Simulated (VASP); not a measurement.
# V2H2Pd (I4/mmm) in VASP: single point with PBE

Aim: the single point of V2H2Pd with PBE.

All numbers are computed with VASP 6.6.1; they aren't measurements. Logs are shortened: lines on timing, memory, paths and dates and some standing lists are left out, and cuts for length are marked.

**1. The cell of the first run**

Symmetry: I4/mmm, No. 139, tetragonal system. Conventional cell: a = 2.888 Å, b = 2.888 Å, c = 12.661 Å, α = 90.00°, β = 90.00°, γ = 90.00°. V (site symmetry 4mm) has 5 H at 1.95 to 2.07 Å within 2.6 Å. H (site symmetry 4mm) has 5 V at 1.95 to 2.07 Å and 1 Pd at 2.36 Å and 4 H at 2.61 Å within 2.7 Å. Pd (site symmetry 4/mmm) has 2 H at 2.36 Å and 8 V at 2.87 Å and 4 Pd at 2.89 Å within 3.1 Å.

**2. Single point, PBE, collinear spin, ferromagnetic start (Ti replaced by V, lengths x 0.984, strained)**

File INCAR:

```
ALGO = Normal ; EDIFF = 1E-6
ENCUT = 520 ; GGA = PE
ISIF = 2 ; ISMEAR = 0
ISPIN = 2 ; LASPH = T
LCHARG = T ; LELF = T
LMAXMIX = 4 ; LORBIT = 11
LREAL = F ; LVHAR = T
LWAVE = F ; MAGMOM = 2 2 0 0 0
NBANDS = 31 ; NELM = 150
PREC = Accurate ; SIGMA = 0.1
```

File KPOINTS:

```
k-points
0
Gamma
  8 8 8
```

File POSCAR:

```
V2H2Pd
1.0
   -1.4440870450      1.4440870450      6.3303581253
    1.4440870450     -1.4440870450      6.3303581253
    1.4440870450      1.4440870450     -6.3303581253
V H Pd
2 2 1
Direct
    0.6596770000      0.6596770000      0.0000000000
    0.3403230000      0.3403230000      0.0000000000
    0.1861320000      0.1861320000      0.0000000000
    0.8138680000      0.8138680000      0.0000000000
    0.0000000000      0.0000000000      0.0000000000
```

Potentials or basis: VASP PAW PBE potentials, release 64 (V_sv, H, Pd).

Started as:

```console
$ cat potpaw_PBE.64/V_sv/POTCAR potpaw_PBE.64/H/POTCAR potpaw_PBE.64/Pd/POTCAR > POTCAR
$ mpirun -np 1 vasp_std > vasp.out
```

OUTCAR:

```text
EDIFF = 1E-6
   ENCUT = 520
   GGA = PE
   ISIF = 2
   ISMEAR = 0
   ISPIN = 2
   LASPH = T
   LORBIT = 11
   LREAL = F
   NELM = 150
   PREC = Accurate

 ion  position               nearest neighbor table
   1  0.660  0.660  0.000-   5 2.87   5 2.87   5 2.87   5 2.87
   2  0.340  0.340  0.000-   5 2.87   5 2.87   5 2.87   5 2.87
   3  0.186  0.186  0.000-
   4  0.814  0.814  0.000-
   5  0.000  0.000  0.000-   1 2.87   1 2.87   1 2.87   2 2.87   1 2.87   2 2.87   2 2.87   2 2.87

  LATTYP: Found a body centered tetragonal cell.
 ALAT       =     2.8881740900
 C/A-ratio  =     4.3836402710

  Lattice vectors:

 A1 = (  -1.4440870450,   1.4440870450,   6.3303581253)
 A2 = (   1.4440870450,  -1.4440870450,   6.3303581253)
 A3 = (   1.4440870450,   1.4440870450,  -6.3303581253)

Analysis of symmetry for initial positions (statically):
=====================================================================
 Subroutine PRICEL returns:
 Original cell was already a primitive cell.

 Routine SETGRP: Setting up the symmetry group for a
 body centered tetragonal supercell.

 Subroutine GETGRP returns: Found 16 space group operations
 (whereof 16 operations were pure point group operations)
 out of a pool of 16 trial point group operations.

The static configuration has the point symmetry D_4h.

Analysis of symmetry for dynamics (positions and initial velocities):
=====================================================================
 Subroutine PRICEL returns:
 Original cell was already a primitive cell.

 Routine SETGRP: Setting up the symmetry group for a
 body centered tetragonal supercell.

 Subroutine GETGRP returns: Found 16 space group operations
 (whereof 16 operations were pure point group operations)
 out of a pool of 16 trial point group operations.

The dynamic configuration has the point symmetry D_4h.

Analysis of structural, dynamic, and magnetic symmetry:
=====================================================================
 Subroutine PRICEL returns:
 Original cell was already a primitive cell.

 Routine SETGRP: Setting up the symmetry group for a
 body centered tetragonal supercell.

 Subroutine GETGRP returns: Found 16 space group operations
 (whereof 16 operations were pure point group operations)
 out of a pool of 16 trial point group operations.

The overall configuration has the point symmetry D_4h.

 Subroutine INISYM returns: Found 16 space group operations
 (whereof 16 operations are pure point group operations),
 and found     1 'primitive' translations

----------------------------------------------------------------------------------------

                                     Primitive cell

  volume of cell :      52.8050

  direct lattice vectors                    reciprocal lattice vectors
    -1.444087045  1.444087045  6.330358125     0.000000000  0.346239516  0.078984473
     1.444087045 -1.444087045  6.330358125     0.346239516  0.000000000  0.078984473
     1.444087045  1.444087045 -6.330358125     0.346239516  0.346239516  0.000000000

  length of vectors
     6.651632039  6.651632039  6.651632039     0.355134270  0.355134270  0.489656620

  position of ions in fractional coordinates (direct lattice)
     0.659677000  0.659677000  0.000000000
     0.340323000  0.340323000  0.000000000
     0.186132000  0.186132000  0.000000000
     0.813868000  0.813868000  0.000000000
     0.000000000  0.000000000  0.000000000

  ion indices of the primitive-cell ions
   primitive index   ion index
                 1           1
                 2           2
                 3           3
                 4           4
                 5           5

----------------------------------------------------------------------------------------

 KPOINTS: k-points

Automatic generation of k-mesh.
 Grid dimensions read from file:
 generate k-points for:    8    8    8

 Generating k-lattice:

  Cartesian coordinates                     Fractional coordinates (reciprocal lattice)
     0.000000000  0.043279940  0.009873059     0.125000000  0.000000000  0.000000000
     0.043279940  0.000000000  0.009873059     0.000000000  0.125000000  0.000000000
     0.043279940  0.043279940  0.000000000     0.000000000  0.000000000  0.125000000

  Length of vectors
     0.044391784  0.044391784  0.061207077

  Shift w.r.t. Gamma in fractional coordinates (k-lattice)
     0.000000000  0.000000000  0.000000000

 Subroutine IBZKPT returns following result:
 ===========================================

 Found     59 irreducible k-points:

 Following reciprocal coordinates:
            Coordinates               Weight
  0.000000  0.000000  0.000000      1.000000
  0.125000  0.000000  0.000000      8.000000
  0.250000  0.000000  0.000000      8.000000
  0.375000 -0.000000  0.000000      8.000000
  0.500000  0.000000  0.000000      4.000000
  0.125000  0.125000  0.000000      8.000000
[... 16 lines left out ...]
  0.250000  0.125000  0.125000     16.000000
  0.375000  0.125000  0.125000      8.000000
 [... further k-points ...]
   k-points           NKPTS =     59   k-points in BZ     NKDIM =     59   number of bands    NBANDS=     31
   number of dos      NEDOS =    301   number of ions     NIONS =      5
   total plane-waves  NPLWV = 125000
   dimension x,y,z NGX =    50 NGY =   50 NGZ =   50
   dimension x,y,z NGXF=   100 NGYF=  100 NGZF=  100
   ions per type =               2   2   1
   NGX,Y,Z   is equivalent  to a cutoff of  12.50, 12.50, 12.50 a.u.
   NGXF,Y,Z  is equivalent  to a cutoff of  24.99, 24.99, 24.99 a.u.
 SYSTEM =  unknown system
   PREC   = accura    normal or accurate (medium, high low for compatibility)
   ISTART =      0    job   : 0-new  1-cont  2-samecut
   ICHARG =      2    charge: 1-file 2-atom 10-const
   ISPIN  =      2    spin polarized calculation?
   LNONCOLLINEAR =      F non collinear calculations
   LSORBIT =      F    spin-orbit coupling
   LASPH  =      T    aspherical Exc in radial PAW
   ENCUT  =  520.0 eV  38.22 Ry    6.18 a.u.  12.37 12.37 12.37*2*pi/ulx,y,z
   NELM   =    150;   NELMIN=  2; NELMDL= -5     # of ELM steps
   EDIFF  = 0.1E-05   stopping-criterion for ELM
   LREAL  =      F    real-space projection
   EDIFFG = 0.1E-04   stopping-criterion for IOM
   NSW    =      0    number of steps for IOM
   IBRION =     -1    ionic relax: 0-MD 1-quasi-New 2-CG
   NFREE  =      0    steps in history (QN), initial steepest desc. (CG)
   ISIF   =      2    stress and relaxation
   ISYM   =      2    0-nonsym 1-usesym 2-fastsym
   POTIM  = 0.5000    time-step for ionic-motion
   TEBEG  =    0.0;   TEEND  =   0.0 temperature during run
   PSTRESS=    0.0 pullay stress
   NELECT =      38.0000    total number of electrons
   NUPDOWN=      -1.0000    fix difference up-down
   EMIN   =  10.00;   EMAX   =-10.00  energy-range for DOS
   EFERMI =   0.00;   METHOD = LEGACY
   ISMEAR =     0;   SIGMA  =   0.10  broadening in eV -4-tet -1-fermi 0-gaus
   EFERMI_NEDOS =   21; number of points for ismear=-14 and -15
   IALGO  =     38    algorithm
   IMIX   =      4    mixing-type and parameters
     AMIX     =   0.40;   BMIX     =  1.00
     AMIX_MAG =   1.60;   BMIX_MAG =  1.00
  volume/ion in A,a.u.               =      10.56        71.27
  Fermi-wavevector in a.u.,A,eV,Ry     =   1.467048  2.772319 29.282869  2.152230
  Thomas-Fermi vector in A             =   2.582713
   LORBIT       =     11    0 simple, 1 ext, 2 COOP (PROOUT), +10 PAW based schemes
   GGA     = PE    functional components
   LHFCALC =     F    Hartree Fock is set to
   AEXX    =    0.0000 exact exchange contribution
   IVDW    =     0    specifies the selected vdW correction
   LEPSILON=     F    determine dielectric tensor
   LRPA    =     F    only Hartree local field effects (RPA)
 spin polarized calculation
 Gauss-broadening in eV      SIGMA  =   0.10
  energy-cutoff  :      520.00
  volume of cell :       52.80
 maximum number of plane-waves:      1447
 NGX is ok and might be reduce to    50
   NGX = 25   NGY = 25   NGZ = 25

 number of electron      37.9999992 magnetization       0.5795823

 Free energy of the ion-electron system (eV)
  ---------------------------------------------------
  ext. energy  EPLUGINS =         0.00000000
  ---------------------------------------------------
  free energy    TOTEN  =       -30.47230719 eV

  energy without entropy =      -30.44691703  energy(sigma->0) =      -30.45961211

 E-fermi :   8.3177     XC(G=0): -12.1718

 val. band max:        8.3135491713   @ k =  -0.2500   0.5000   0.1250
 cond. band min:       8.3211592615   @ k =   0.3750  -0.0000   0.0000
 fundamental gap:      0.0076100902
 Fermi energy:         8.3177378363

 spin component 1

 k-point     1 :       0.0000    0.0000    0.0000
  band No.  band energies     occupation
      1     -56.4598      1.00000
      2     -56.4364      1.00000
      3     -30.3876      1.00000
      4     -30.2526      1.00000
      5     -30.1530      1.00000
      6     -30.1530      1.00000
[... 805 lines left out ...]
     30      16.3079      0.00000
     31      17.7900      0.00000

 [... further k-points ...]

 spin component 2

 k-point     1 :       0.0000    0.0000    0.0000
  band No.  band energies     occupation
      1     -56.1926      1.00000
      2     -56.1690      1.00000
      3     -30.1063      1.00000
      4     -29.9695      1.00000
      5     -29.8973      1.00000
      6     -29.8973      1.00000
[... 805 lines left out ...]
     30      16.4003      0.00000
     31      17.8976      0.00000

 [... further k-points ...]

------------------------ aborting loop because EDIFF is reached ----------------------------------------

  FORCE on cell =-STRESS in cart. coord.  units (eV):
  Direction    XX          YY          ZZ          XY          YZ          ZX
  --------------------------------------------------------------------------------------
  -------------------------------------------------------------------------------------
  Total       -7.4733912     -7.4733912     -5.4856833      0.0000000      0.0000000      0.0000000
  in kB     -226.7531273   -226.7531273   -166.4432917      0.0000000      0.0000000      0.0000000
  external PRESSURE =    -206.6498488 kB  Pullay stress =       0.0000000 kB

 VOLUME and BASIS-vectors are now :
 -----------------------------------------------------------------------------
  energy-cutoff  :      520.00
  volume of cell :       52.80
      direct lattice vectors                 reciprocal lattice vectors
    -1.444087045  1.444087045  6.330358125     0.000000000  0.346239516  0.078984473
     1.444087045 -1.444087045  6.330358125     0.346239516  0.000000000  0.078984473
     1.444087045  1.444087045 -6.330358125     0.346239516  0.346239516  0.000000000

 POSITION                                       TOTAL-FORCE (eV/Angst)
 -----------------------------------------------------------------------------------
      0.00000      0.00000      8.35198        -0.000000     -0.000000      0.140035
      0.00000      0.00000      4.30873         0.000000      0.000000     -0.140035
      0.00000      0.00000      2.35656        -0.000000     -0.000000      0.051352
      0.00000      0.00000     10.30415        -0.000000     -0.000000     -0.051352
      0.00000      0.00000      0.00000         0.000000      0.000000      0.000000
 -----------------------------------------------------------------------------------
    total drift:                                0.000000     -0.000000     -0.000000

  FREE ENERGIE OF THE ION-ELECTRON SYSTEM (eV)
  ---------------------------------------------------
  free  energy   TOTEN  =       -30.4723071943 eV

  energy  without entropy=      -30.4469170323  energy(sigma->0) =      -30.45961211

 total charge

# of ion       s       p       d       tot
------------------------------------------
    1        2.221   6.155   2.976  11.352
    2        2.221   6.155   2.976  11.352
    3        0.506   0.022   0.000   0.529
    4        0.506   0.022   0.000   0.529
    5        0.499   0.482   8.401   9.382
--------------------------------------------------
tot          5.954  12.835  14.353  33.142

 magnetization (x)

# of ion       s       p       d       tot
------------------------------------------
    1        0.002   0.002   0.259   0.264
    2        0.002   0.002   0.259   0.264
    3       -0.005   0.001   0.000  -0.004
    4       -0.005   0.001   0.000  -0.004
    5       -0.003  -0.002   0.015   0.011
--------------------------------------------------
tot         -0.007   0.005   0.534   0.532
```

It took 10 min on 1 thread of Intel Xeon Platinum 8259CL at 2.50GHz (Skylake/Cascade Lake), shared host; peak memory 0.53 GiB.

Results:

```yaml
Free_energy: -30.4723 eV
Pressure: -20.7 GPa
Largest_force: 0.140 eV/Å
Net_moment: 0.58 μB per cell
Site_moments: V +0.26; H -0.00; Pd +0.01 μB
Valence_electrons_inside_the_program's_atomic_spheres: V 11.35; H 0.53; Pd 9.38
```

Forces in eV/Å, atoms in the order of the input:
```
V    0.000  0.000  0.140
V    0.000  0.000 -0.140
H    0.000  0.000  0.051
H    0.000  0.000 -0.051
Pd   0.000  0.000  0.000
```

Caveat: the cell differs from its parent crystal (Ti replaced by V, lengths x 0.984, strained); the stress differs along the axes, from -23 to -17 GPa; a moment this small can come from the mesh or the smearing.
